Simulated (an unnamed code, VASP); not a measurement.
**Cross-check of CrBr2 between VASP and the unnamed code**

Wanted: the spread between two codes on one cell, functional and k mesh. The structure shown is the end of the VASP relaxation below.

Main program and level: unnamed code; plane waves, with VASP 6.6.1 beside it; single point at LDA and band structure at LDA.

## (1) Starting point

The cell holds 6 atoms: 4 Br and 2 Cr. Its edges and angles: a = 4.168 Å, b = 4.168 Å, c = 24.482 Å, α = 90.0°, β = 90.0°, γ = 52.1°. It derives from CrBr2. As first built, before any earlier steps moved the atoms (in the runner's words): kind sheets cut from a layered crystal; sheets 2. Vacuum lies along c.

Coordinates:

```cif
data_structure
_symmetry_space_group_name_H-M 'P 1'
_symmetry_Int_Tables_number 1
_cell_length_a 4.1684
_cell_length_b 4.1684
_cell_length_c 24.4820
_cell_angle_alpha 90.000
_cell_angle_beta 90.000
_cell_angle_gamma 52.115
_cell_volume 335.73
loop_
_atom_site_label
_atom_site_type_symbol
_atom_site_fract_x
_atom_site_fract_y
_atom_site_fract_z
_atom_site_occupancy
Br1 Br 0.43778 0.43778 0.67386 1
Br2 Br 0.16956 0.16956 0.56212 1
Br3 Br 0.53929 0.53929 0.43788 1
Br4 Br 0.27106 0.27106 0.32614 1
Cr5 Cr 0.80163 0.80163 0.61835 1
Cr6 Cr 0.90721 0.90721 0.38165 1
```

## (2) VASP: relaxation, LDA

This run makes the geometry at which the two programs are then compared.

Lines of VASP's logs that name or quote its potential files are left out.

Input file INCAR:

```
SYSTEM = CrBr2
PREC = Normal
ENCUT = 300
EDIFF = 1E-05
NELM = 120
ISMEAR = 0
SIGMA = 0.05
LREAL = .FALSE.
ALGO = Fast
GGA = CA
NBANDS = 33
ISPIN = 2
MAGMOM = 0 0 0 0 3 3
LASPH = .TRUE.
LMAXMIX = 4
LORBIT = 11
LWAVE = .FALSE.
LCHARG = .FALSE.
KPAR = 2
IBRION = 1
NSW = 40
ISIF = 2
EDIFFG = -0.03
POTIM = 0.3
MAXMIX = 40
IDIPOL = 3
LDIPOL = .TRUE.
DIPOL = 0.5 0.5 0.5
```

Input file POSCAR:

```
CrBr2
1.0
    4.1683699850      0.0000000000      0.0000000000
    2.5597016450      3.2898686630      0.0000000000
    0.0000000000      0.0000000000     24.4820253074
Br Cr
4 2
Direct
    0.4414870186      0.4414870186      0.6738260108
    0.1661060553      0.1661060553      0.5627220067
    0.5427412427      0.5427412427      0.4372779933
    0.2673602794      0.2673602794      0.3261739892
    0.8006425318      0.8006425318      0.6185827739
    0.9082047652      0.9082047652      0.3814172261
```

Input file KPOINTS:

```
Automatic mesh
0
Gamma
7 7 1
0 0 0
```

PAW data sets: Br and Cr (LDA family, release 64).

Command:

```bash
mpirun -np 2 vasp_std
```

Numbers of over 12 decimals in the logs are rounded to 6 here.

The log of the run:

```text
[banner, memory and clock lines left out]
running    2 mpi-ranks, on    1 nodes
 distrk:  each k-point on    1 cores,    2 groups
 distr:  one band on    1 cores,    1 groups

 POSCAR found type information on POSCAR BrCr
 POSCAR found :  2 types and       6 ions
 LDA part: xc-table for (Slater(with rela. corr.)+CA(PZ))
 , standard interpolation
 POSCAR, INCAR and KPOINTS ok, starting setup
 FFT: planning ... GRIDC
 FFT: planning ... GRID_SOFT
 FFT: planning ... GRID
 WAVECAR not read
 entering main loop
       N       E                     dE             d eps       ncg     rms          rms(c)
DAV:   1     0.299570617695E+03    0.29957E+03   -0.10068E+04  2112   0.630E+02
DAV:   2     0.220274480461E+02   -0.27754E+03   -0.25972E+03  2283   0.194E+02
DAV:   3    -0.293856152481E+02   -0.51413E+02   -0.49436E+02  2992   0.913E+01
DAV:   4    -0.321357160599E+02   -0.27501E+01   -0.27307E+01  2904   0.296E+01
DAV:   5    -0.322104640234E+02   -0.74748E-01   -0.74616E-01  2895   0.415E+00    0.157E+01
RMM:   6    -0.316887875676E+02    0.52168E+00   -0.10727E+01  2216   0.225E+01    0.144E+01
RMM:   7    -0.315703895977E+02    0.11840E+00   -0.20162E+00  2393   0.847E+00    0.694E+00
RMM:   8    -0.315684519162E+02    0.19377E-02   -0.69002E-01  2385   0.322E+00    0.338E+00
RMM:   9    -0.315748071217E+02   -0.63552E-02   -0.10683E-01  2436   0.186E+00    0.131E+00
RMM:  10    -0.316005832716E+02   -0.25776E-01   -0.27637E-02  2357   0.960E-01    0.101E+00
RMM:  11    -0.316233670592E+02   -0.22784E-01   -0.89064E-03  2415   0.332E-01    0.810E-01
RMM:  12    -0.316684342840E+02   -0.45067E-01   -0.61705E-03  2394   0.300E-01    0.576E-01
RMM:  13    -0.316898729978E+02   -0.21439E-01   -0.47239E-03  2345   0.269E-01    0.286E-01
RMM:  14    -0.316938188785E+02   -0.39459E-02   -0.26297E-03  2384   0.232E-01    0.181E-01
[...]
RMM:  18    -0.316946049592E+02   -0.36229E-04   -0.12854E-05  1513   0.235E-02    0.636E-03
RMM:  19    -0.316946258101E+02   -0.20851E-04   -0.40933E-06  1472   0.136E-02    0.437E-03
RMM:  20    -0.316946634709E+02   -0.37661E-04   -0.41042E-06  1463   0.101E-02    0.493E-03
RMM:  21    -0.316946997941E+02   -0.36323E-04   -0.48194E-06  1431   0.102E-02    0.228E-03
RMM:  22    -0.316947102828E+02   -0.10489E-04   -0.18306E-06  1344   0.911E-03    0.273E-03
RMM:  23    -0.316947216477E+02   -0.11365E-04   -0.16660E-06  1259   0.643E-03    0.178E-03
RMM:  24    -0.316947328381E+02   -0.11190E-04   -0.15317E-06  1274   0.682E-03    0.157E-03
RMM:  25    -0.316947344482E+02   -0.16101E-05   -0.60637E-07  1114   0.540E-03
   1 F= -.31694734E+02 E0= -.31694659E+02  d E =-.316947E+02  mag=     7.9996
[...]
2 F= -.31695387E+02 E0= -.31695318E+02  d E =-.652065E-03  mag=     7.9994
[...]
3 F= -.31696529E+02 E0= -.31696478E+02  d E =-.114292E-02  mag=     8.0000
[...]
4 F= -.31696982E+02 E0= -.31696938E+02  d E =-.452874E-03  mag=     8.0008
[...]
5 F= -.31698234E+02 E0= -.31698208E+02  d E =-.125211E-02  mag=     8.0038
[...]
6 F= -.31699464E+02 E0= -.31699450E+02  d E =-.122912E-02  mag=     8.0010
 BRION: g(F)=  0.105E-03 g(S)=  0.000E+00
 BRIONS problems: POTIM should be increased
 retain N=  1 mean eig=30.25
 eig:  30.252
 bond charge predicted
       N       E                     dE             d eps       ncg     rms          rms(c)
DAV:   1    -0.316995379349E+02   -0.72562E-04   -0.14976E-02  2579   0.469E-01    0.881E-02
RMM:   2    -0.316995834373E+02   -0.45502E-04   -0.58668E-04  2315   0.168E-01    0.472E-02
RMM:   3    -0.316995894799E+02   -0.60427E-05   -0.16811E-04  2101   0.608E-02    0.306E-02
RMM:   4    -0.316996092227E+02   -0.19743E-04   -0.14153E-05  1444   0.314E-02    0.369E-02
RMM:   5    -0.316996177513E+02   -0.85286E-05   -0.46048E-06  1344   0.147E-02
   7 F= -.31699618E+02 E0= -.31699606E+02  d E =-.154213E-03  mag=     8.0009
 BRION: g(F)=  0.597E-04 g(S)=  0.000E+00 retain N=  1 mean eig= 6.26
 eig:   6.265
 reached required accuracy - stopping structural energy minimisation
```

Parts of OUTCAR (step 2):

```text
ion  position               nearest neighbor table
   1  0.441  0.441  0.674-   5 2.51   5 2.51
   2  0.166  0.166  0.563-   5 2.50   5 2.50
   3  0.543  0.543  0.437-   6 2.50   6 2.50
   4  0.267  0.267  0.326-   6 2.51   6 2.51
   5  0.801  0.801  0.619-   2 2.50   2 2.50   1 2.51   1 2.51
   6  0.908  0.908  0.381-   3 2.50   3 2.50   4 2.51   4 2.51

  LATTYP: Found a base centered orthorhombic cell.
 ALAT       =     3.6621099994
 B/A-ratio  =     2.0450882145
 C/A-ratio  =     6.6852239040

 Subroutine GETGRP returns: Found  4 space group operations
 (whereof  2 operations were pure point group operations)

The static configuration has the point symmetry C_1h.
 The point group associated with its full space group is C_2h.

 Found     16 irreducible k-points:

   k-points           NKPTS =     16   k-points in BZ     NKDIM =     16   number of bands    NBANDS=     33

   dimension x,y,z NGX =    18 NGY =   18 NGZ =  108
   dimension x,y,z NGXF=    36 NGYF=   36 NGZF=  216

   ENCUT  =  300.0 eV  22.05 Ry    4.70 a.u.   5.89  5.89 34.58*2*pi/ulx,y,z

   NELECT =      40.0000    total number of electrons

 k-points in reciprocal lattice and weights: Automatic mesh
   0.00000000  0.00000000  0.00000000       0.020
   0.14285714  0.00000000  0.00000000       0.082
   0.28571429 -0.00000000  0.00000000       0.082
   0.42857143  0.00000000  0.00000000       0.082
   0.14285714  0.14285714  0.00000000       0.041
   0.28571429  0.14285714  0.00000000       0.082
   0.42857143  0.14285714  0.00000000       0.082
  -0.42857143  0.14285714  0.00000000       0.082
  -0.28571429  0.14285714  0.00000000       0.082
[...]
0.42857143  0.42857143  0.00000000       0.041
  -0.42857143  0.42857143  0.00000000       0.041

 dipolmoment           0.000000      0.000000     -0.000000 electrons x Angstroem

 average (electrostatic) potential at core
       1 -73.8135       2 -73.8110       3 -73.8110       4 -73.8135       5 -50.0727
       6 -50.0726

 E-fermi :  -1.1765

 spin component 1
 k-point     1 :       0.0000    0.0000    0.0000
  band No.  band energies     occupation
    ...
     20      -2.5422      1.00000
     21      -2.3271      1.00000
     22      -2.3116      1.00000
     23      -1.3069      0.99989
     24      -1.2668      0.99471
     25      -0.5050      0.00000
     26      -0.3946      0.00000
     27       1.2343      0.00000
     28       1.7909      0.00000
     29       1.9764      0.00000
    ...

 k-point     2 :       0.1429    0.0000    0.0000
  band No.  band energies     occupation
    ...
     20      -2.4582      1.00000
     21      -2.1957      1.00000
     22      -2.1666      1.00000
     23      -1.4850      1.00000
     24      -1.4208      1.00000
     25      -0.8507      0.00000
     26      -0.8050      0.00000
     27       1.9702      0.00000
     28       2.3845      0.00000
     29       2.5035      0.00000
    ...

 k-point     3 :       0.2857   -0.0000    0.0000
  band No.  band energies     occupation
    ...
     20      -2.4112      1.00000
     21      -2.1689      1.00000
     22      -2.1221      1.00000
     23      -1.5947      1.00000
     24      -1.4882      1.00000
     25      -1.0225      0.00001
     26      -0.7696      0.00000
     27       2.6545      0.00000
     28       2.7335      0.00000
     29       3.0896      0.00000
    ...

 k-point     4 :       0.4286    0.0000    0.0000
  band No.  band energies     occupation
    ...
     20      -2.5225      1.00000
     21      -2.3358      1.00000
     22      -2.3236      1.00000
     23      -1.3832      1.00000
     24      -1.3369      1.00000
     25      -0.6958      0.00000
     26      -0.5507      0.00000
     27       2.3700      0.00000
     28       2.5306      0.00000
     29       2.6965      0.00000
    ...

 k-point     5 :       0.1429    0.1429    0.0000
  band No.  band energies     occupation
    ...
     20      -2.4722      1.00000
     21      -2.0771      1.00000
     22      -2.0416      1.00000
     23      -1.6401      1.00000
     24      -1.5609      1.00000
     25      -0.5320      0.00000
     26      -0.4145      0.00000
     27       1.7196      0.00000
     28       2.2523      0.00000
     29       2.7655      0.00000
    ...

 k-point     6 :       0.2857    0.1429    0.0000
  band No.  band energies     occupation
    ...
     20      -2.4345      1.00000
     21      -2.0214      1.00000
     22      -1.9866      1.00000
     23      -1.7406      1.00000
     24      -1.6562      1.00000
     25      -0.8654      0.00000
     26      -0.7968      0.00000
     27       2.7686      0.00000
     28       3.0259      0.00000
     29       3.5211      0.00000
    ...

  Total       -2.3606153     -2.9120097     -0.1463366      0.3543411      0.0000459      0.0000877
  in kB      -11.2653228    -13.8966855     -0.6983472      1.6909857      0.0002189      0.0004187
  external PRESSURE =      -8.6201185 kB  Pullay stress =       0.0000000 kB

  energy-cutoff  :      300.00
  volume of cell :      335.73
      direct lattice vectors                 reciprocal lattice vectors
     4.168369985  0.000000000  0.000000000     0.239901929 -0.186657106  0.000000000
     2.559701645  3.289868663  0.000000000     0.000000000  0.303963502  0.000000000
     0.000000000  0.000000000 24.482025307     0.000000000  0.000000000  0.040846294

 POSITION                                       TOTAL-FORCE (eV/Angst)
 -----------------------------------------------------------------------------------
      2.94545      1.44025     16.49741        -0.004836     -0.002364      0.012875
      1.14082      0.55784     13.76184         0.005955      0.002912     -0.023813
      3.62835      1.77418     10.72018        -0.005955     -0.002912      0.023813
      1.82373      0.89176      7.98461         0.004836      0.002364     -0.012875
      5.39345      2.63727     15.13853         0.004180      0.002044     -0.014298
      6.10380      2.98461      9.34349        -0.004180     -0.002044      0.014298
 -----------------------------------------------------------------------------------
    total drift:                                0.000098      0.000048     -0.000058

  FREE ENERGIE OF THE ION-ELECTRON SYSTEM (eV)
  ---------------------------------------------------
  free  energy   TOTEN  =       -31.6996177513 eV

  energy  without entropy=      -31.6995936867  energy(sigma->0) =      -31.69960572

 reached required accuracy - stopping structural energy minimisation

 vacuum level on the upper side and lower side of the slab         3.399         3.399

 total charge
# of ion       s       p       d       tot
------------------------------------------
    1        1.611   3.238   0.025   4.874
    2        1.612   3.232   0.026   4.871
    3        1.612   3.232   0.026   4.871
    4        1.611   3.238   0.025   4.874
    5        0.305   0.350   4.279   4.934
    6        0.305   0.350   4.279   4.934
--------------------------------------------------
tot          7.056  13.640   8.660  29.356

 magnetization (x)
# of ion       s       p       d       tot
------------------------------------------
    1        0.002  -0.015   0.013  -0.001
    2        0.002  -0.017   0.013  -0.003
    3        0.002  -0.017   0.013  -0.003
    4        0.002  -0.015   0.013  -0.001
    5        0.051   0.032   3.595   3.679
    6        0.051   0.032   3.595   3.679
--------------------------------------------------
tot          0.111  -0.000   7.240   7.351

[... 6 further parts left out ...]
```

CONTCAR:

```
CrBr2
   1.00000000000000
     4.1683699850000000    0.0000000000000000    0.0000000000000000
     2.5597016450000001    3.2898686630000000    0.0000000000000000
     0.0000000000000000    0.0000000000000000   24.4820253074000007
  Br              Cr
     4     2
Direct
     0.4377848696380705    0.4377848696380705    0.6738581575610352
     0.1695617871374484    0.1695617871374484    0.5621201817636816
     0.5392855108625538    0.5392855108625538    0.4378798182363184
     0.2710624283619316    0.2710624283619316    0.3261418424389646
     0.8016336895135314    0.8016336895135314    0.6183529247620992
     0.9072136074864670    0.9072136074864670    0.3816470752379015
```

The run keeps the 4 symmetry operations of its start, so it cannot find a distortion of lower symmetry.

[end of part 1 of 3]

[Lines on the potential files, build, host, timing and source positions are cut from VASP's logs without a mark.]

[Logs are printed without paths, hosts, clocks, repeated set-up lines and the standing remarks that a program may print on its own settings, such as how far it seeks lower states.]

[Hosts, paths, dates, database ids (printed as entryN), source tags and the programs' standing remarks are cut or masked in the printed files.]
